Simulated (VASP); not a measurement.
# Sr2MgIrO6 (Fm-3m) in VASP: notebook

The runs below take Sr2MgIrO6 through single point, relaxation of cell and atoms, with PBEsol.

All numbers are computed with VASP 6.6.1; they aren't measurements. Logs are shortened: lines on timing, memory, paths and dates and some standing lists are left out, and cuts for length are marked.

## Step 1: The cell of the first run

The structure is cubic, space group Fm-3m (No. 225). The conventional cell has a = 7.840 Å, b = 7.840 Å, c = 7.840 Å, α = 90.00°, β = 90.00°, γ = 90.00°. Sr (site symmetry -43m) has 12 O at 2.77 Å and 4 Mg at 3.39 Å and 4 Ir at 3.39 Å within 3.7 Å. Within 2.7 Å of Mg (site symmetry m-3m) lie 6 O at 2.01 Å. Within 2.5 Å of Ir (site symmetry m-3m) lie 6 O at 1.91 Å. O (site symmetry 4mm) has 1 Ir at 1.91 Å and 1 Mg at 2.01 Å within 2.5 Å.

## Step 2: Single point, PBEsol

Input file INCAR:

```
SYSTEM = Sr2MgIrO6
  PREC = Accurate
  ENCUT = 520
  EDIFF = 1E-7
  ISMEAR = 0
  SIGMA = 0.1
  LREAL = .False.
  LASPH = .True.
  NELM = 100
  ALGO = Normal
  ISIF = 2
  LWAVE = .False.
  LCHARG = .True.
  GGA = PS
  LELF = .True.
  LVHAR = .True.
  NBANDS = 44
```

Input file KPOINTS:

```
Automatic mesh
0
Gamma
  8 8 8
  0 0 0
```

Input file POSCAR:

```
Sr2MgIrO6
1.0
    0.0000000000      3.9200882916      3.9200882916
    3.9200882916      0.0000000000      3.9200882916
    3.9200882916      3.9200882916      0.0000000000
Sr Mg Ir O
2 1 1 6
Direct
    0.7500000000      0.7500000000      0.7500000000
    0.2500000000      0.2500000000      0.2500000000
    0.0000000000      0.0000000000      0.0000000000
    0.5000000000      0.5000000000      0.5000000000
    0.7440922767      0.7440922767      0.2559077233
    0.7440922767      0.2559077233      0.7440922767
    0.2559077233      0.7440922767      0.2559077233
    0.7440922767      0.2559077233      0.2559077233
    0.2559077233      0.2559077233      0.7440922767
    0.2559077233      0.7440922767      0.7440922767
```

Potentials or basis: VASP PAW PBE potentials, release 64 (Sr_sv, Mg, Ir, O).

Run with:

```
$ cat potpaw_PBE.64/Sr_sv/POTCAR potpaw_PBE.64/Mg/POTCAR potpaw_PBE.64/Ir/POTCAR potpaw_PBE.64/O/POTCAR > POTCAR
$ mpirun -np 1 vasp_std > vasp.out
```

OUTCAR:

```text
SYSTEM = Sr2MgIrO6
   PREC = Accurate
   ENCUT = 520
   EDIFF = 1E-7
   ISMEAR = 0
   LREAL = .False.
   LASPH = .True.
   NELM = 100
   ISIF = 2
   GGA = PS

 ion  position               nearest neighbor table
   1  0.750  0.750  0.750-   7 2.77  10 2.77   6 2.77   8 2.77   7 2.77   8 2.77   6 2.77  10 2.77
                             9 2.77   5 2.77   5 2.77   9 2.77   4 3.39   3 3.39   4 3.39   4 3.39
   2  0.250  0.250  0.250-   7 2.77   8 2.77   6 2.77  10 2.77   7 2.77  10 2.77   6 2.77   8 2.77
                             9 2.77   5 2.77   5 2.77   9 2.77   3 3.39   4 3.39   3 3.39   3 3.39
   3  0.000  0.000  0.000-   5 2.01   6 2.01   7 2.01   8 2.01   9 2.01  10 2.01   1 3.39   2 3.39
                             1 3.39   1 3.39   1 3.39   2 3.39   2 3.39   2 3.39
   4  0.500  0.500  0.500-   5 1.91   6 1.91   7 1.91   8 1.91   9 1.91  10 1.91   1 3.39   2 3.39
                             2 3.39   2 3.39   2 3.39   1 3.39   1 3.39   1 3.39
   5  0.744  0.744  0.256-   4 1.91   3 2.01   1 2.77   2 2.77   2 2.77   1 2.77
   6  0.744  0.256  0.744-   4 1.91   3 2.01   1 2.77   2 2.77   2 2.77   1 2.77
   7  0.256  0.744  0.256-   4 1.91   3 2.01   2 2.77   2 2.77   1 2.77   1 2.77
   8  0.744  0.256  0.256-   4 1.91   3 2.01   2 2.77   2 2.77   1 2.77   1 2.77
   9  0.256  0.256  0.744-   4 1.91   3 2.01   2 2.77   2 2.77   1 2.77   1 2.77
  10  0.256  0.744  0.744-   4 1.91   3 2.01   1 2.77   2 2.77   2 2.77   1 2.77

  LATTYP: Found a face centered cubic cell.
 ALAT       =     7.8401765832

  Lattice vectors:

 A1 = (   0.0000000000,   3.9200882916,   3.9200882916)
 A2 = (   3.9200882916,   0.0000000000,   3.9200882916)
 A3 = (   3.9200882916,   3.9200882916,   0.0000000000)

Analysis of symmetry for initial positions (statically):
=====================================================================
 Subroutine PRICEL returns:
 Original cell was already a primitive cell.

 Routine SETGRP: Setting up the symmetry group for a
 face centered cubic supercell.

 Subroutine GETGRP returns: Found 48 space group operations
 (whereof 48 operations were pure point group operations)
 out of a pool of 48 trial point group operations.

The static configuration has the point symmetry O_h .

Analysis of symmetry for dynamics (positions and initial velocities):
=====================================================================
 Subroutine PRICEL returns:
 Original cell was already a primitive cell.

 Routine SETGRP: Setting up the symmetry group for a
 face centered cubic supercell.

 Subroutine GETGRP returns: Found 48 space group operations
 (whereof 48 operations were pure point group operations)
 out of a pool of 48 trial point group operations.
[... 130 lines left out ...]
   EMIN   =  10.00;   EMAX   =-10.00  energy-range for DOS
   EFERMI =   0.00;   METHOD = LEGACY
   ISMEAR =     0;   SIGMA  =   0.10  broadening in eV -4-tet -1-fermi 0-gaus
   EFERMI_NEDOS =   21; number of points for ismear=-14 and -15
   IALGO  =     38    algorithm
   IMIX   =      4    mixing-type and parameters
     AMIX     =   0.40;   BMIX     =  1.00
     AMIX_MAG =   1.60;   BMIX_MAG =  1.00
  volume/ion in A,a.u.               =      12.05        81.30
  Fermi-wavevector in a.u.,A,eV,Ry     =   1.346255  2.544053 24.659225  1.812402
  Thomas-Fermi vector in A             =   2.474102
   LORBIT       =      0    0 simple, 1 ext, 2 COOP (PROOUT), +10 PAW based schemes
   GGA     = PS    functional components
   LHFCALC =     F    Hartree Fock is set to
   AEXX    =    0.0000 exact exchange contribution
   IVDW    =     0    specifies the selected vdW correction
   LEPSILON=     F    determine dielectric tensor
   LRPA    =     F    only Hartree local field effects (RPA)
 non-spin polarized calculation
 Gauss-broadening in eV      SIGMA  =   0.10
  energy-cutoff  :      520.00
  volume of cell :      120.48
 maximum number of plane-waves:      3287
 NGX is ok and might be reduce to    42
   NGX = 21   NGY = 21   NGZ = 21

 number of electron      66.9999982 magnetization

 Free energy of the ion-electron system (eV)
  ---------------------------------------------------
  ext. energy  EPLUGINS =         0.00000000
  ---------------------------------------------------
  free energy    TOTEN  =       -67.77559683 eV

  energy without entropy =      -67.73681313  energy(sigma->0) =      -67.75620498

 E-fermi :   4.0343     XC(G=0): -11.3457

 val. band max:        4.0247316476   @ k =  -0.3750   0.1250   0.0000
 cond. band min:       4.0343330484   @ k =   0.5000   0.0000   0.0000
 fundamental gap:      0.0096014008
 Fermi energy:         4.0343148254

 k-point     1 :       0.0000    0.0000    0.0000
  band No.  band energies     occupation
      1     -29.4793      2.00000
      2     -29.4184      2.00000
      3     -14.8987      2.00000
      4     -13.7216      2.00000
      5     -13.7216      2.00000
      6     -13.3712      2.00000
[... 1117 lines left out ...]
     43      11.3816      0.00000
     44      11.9206      0.00000

 [... further k-points ...]

------------------------ aborting loop because EDIFF is reached ----------------------------------------

  FORCE on cell =-STRESS in cart. coord.  units (eV):
  Direction    XX          YY          ZZ          XY          YZ          ZX
  --------------------------------------------------------------------------------------
  -------------------------------------------------------------------------------------
  Total        1.1370639      1.1370639      1.1370639      0.0000000     -0.0000000     -0.0000000
  in kB       15.1209098     15.1209098     15.1209098      0.0000000     -0.0000000     -0.0000000
  external PRESSURE =      15.1209098 kB  Pullay stress =       0.0000000 kB

 VOLUME and BASIS-vectors are now :
 -----------------------------------------------------------------------------
  energy-cutoff  :      520.00
  volume of cell :      120.48
      direct lattice vectors                 reciprocal lattice vectors
     0.000000000  3.920088292  3.920088292    -0.127548148  0.127548148  0.127548148
     3.920088292  0.000000000  3.920088292     0.127548148 -0.127548148  0.127548148
     3.920088292  3.920088292  0.000000000     0.127548148  0.127548148 -0.127548148

 POSITION                                       TOTAL-FORCE (eV/Angst)
 -----------------------------------------------------------------------------------
      5.88013      5.88013      5.88013        -0.000000      0.000000      0.000000
      1.96004      1.96004      1.96004        -0.000000      0.000000     -0.000000
      0.00000      0.00000      0.00000        -0.000000      0.000000      0.000000
      3.92009      3.92009      3.92009        -0.000000     -0.000000     -0.000000
      3.92009      3.92009      5.83381        -0.000000      0.000000      0.282641
      3.92009      5.83381      3.92009        -0.000000      0.282641      0.000000
      3.92009      2.00636      3.92009        -0.000000     -0.282641      0.000000
      2.00636      3.92009      3.92009        -0.282641      0.000000      0.000000
      3.92009      3.92009      2.00636        -0.000000      0.000000     -0.282641
      5.83381      3.92009      3.92009         0.282641      0.000000      0.000000
 -----------------------------------------------------------------------------------
    total drift:                               -0.000000     -0.000000     -0.000000

  FREE ENERGIE OF THE ION-ELECTRON SYSTEM (eV)
  ---------------------------------------------------
  free  energy   TOTEN  =       -67.7755968347 eV

  energy  without entropy=      -67.7368131303  energy(sigma->0) =      -67.75620498
```

OSZICAR:

```text
N       E                     dE             d eps       ncg     rms          rms(c)
DAV:   1     0.504173578131E+03    0.50417E+03   -0.34394E+04  2576   0.147E+03
DAV:   2    -0.394263691216E+02   -0.54360E+03   -0.52089E+03  2932   0.354E+02
DAV:   3    -0.806086838060E+02   -0.41182E+02   -0.40535E+02  3428   0.104E+02
DAV:   4    -0.822422267373E+02   -0.16335E+01   -0.16176E+01  3976   0.181E+01
DAV:   5    -0.822875307663E+02   -0.45304E-01   -0.45264E-01  3544   0.254E+00    0.539E+01
DAV:   6    -0.702847939840E+02    0.12003E+02   -0.66819E+01  3596   0.519E+01    0.321E+01
DAV:   7    -0.680856404182E+02    0.21992E+01   -0.15969E+01  3680   0.337E+01    0.148E+01
DAV:   8    -0.677934153470E+02    0.29223E+00   -0.16973E+00  4000   0.928E+00    0.432E+00
DAV:   9    -0.677759595266E+02    0.17456E-01   -0.14069E-01  3176   0.188E+00    0.134E+00
DAV:  10    -0.677754709412E+02    0.48859E-03   -0.21809E-02  4224   0.811E-01    0.393E-01
DAV:  11    -0.677755625770E+02   -0.91636E-04   -0.15719E-03  3372   0.242E-01    0.117E-01
DAV:  12    -0.677755953367E+02   -0.32760E-04   -0.14417E-04  4000   0.671E-02    0.260E-02
DAV:  13    -0.677755950808E+02    0.25592E-06   -0.10030E-05  3424   0.156E-02    0.108E-02
DAV:  14    -0.677755968746E+02   -0.17938E-05   -0.34023E-06  3448   0.104E-02    0.311E-03
DAV:  15    -0.677755968347E+02    0.39856E-07   -0.34534E-07  3120   0.338E-03
   1 F= -.67775597E+02 E0= -.67756205E+02  d E =-.387837E-01
```

Run time: 3.5 min. Hardware: 1 thread of Intel Xeon Platinum 8488C (Sapphire Rapids), shared host; peak memory 0.33 GiB.

Results:

| Item | Value |
| --- | --- |
| Free energy | -67.7756 eV |
| Pressure | 1.5 GPa |
| Largest force | 0.283 eV/Å |
| Band gap on the k mesh | zero (an odd number of electrons rules out a gap without spin polarisation) |

Forces on the atoms (eV/Å):
```
Sr   0.000  0.000  0.000
Sr   0.000  0.000  0.000
Mg   0.000  0.000  0.000
Ir   0.000  0.000  0.000
O    0.000  0.000  0.283
O    0.000  0.283  0.000
O    0.000 -0.283  0.000
O   -0.283  0.000  0.000
O    0.000  0.000 -0.283
O    0.283  0.000  0.000
```

Caveat: the PAW data sets were made with another functional, which shifts forces and pressure a little; spin-orbit coupling is left out, which moves the levels of the heavy elements; an odd number of electrons without spin polarisation forces a metal; a magnetic or distorted state may lie lower.

[end of part 1 of 2]

The gap in the log of VASP goes by the Fermi energy; the results here count the filled bands.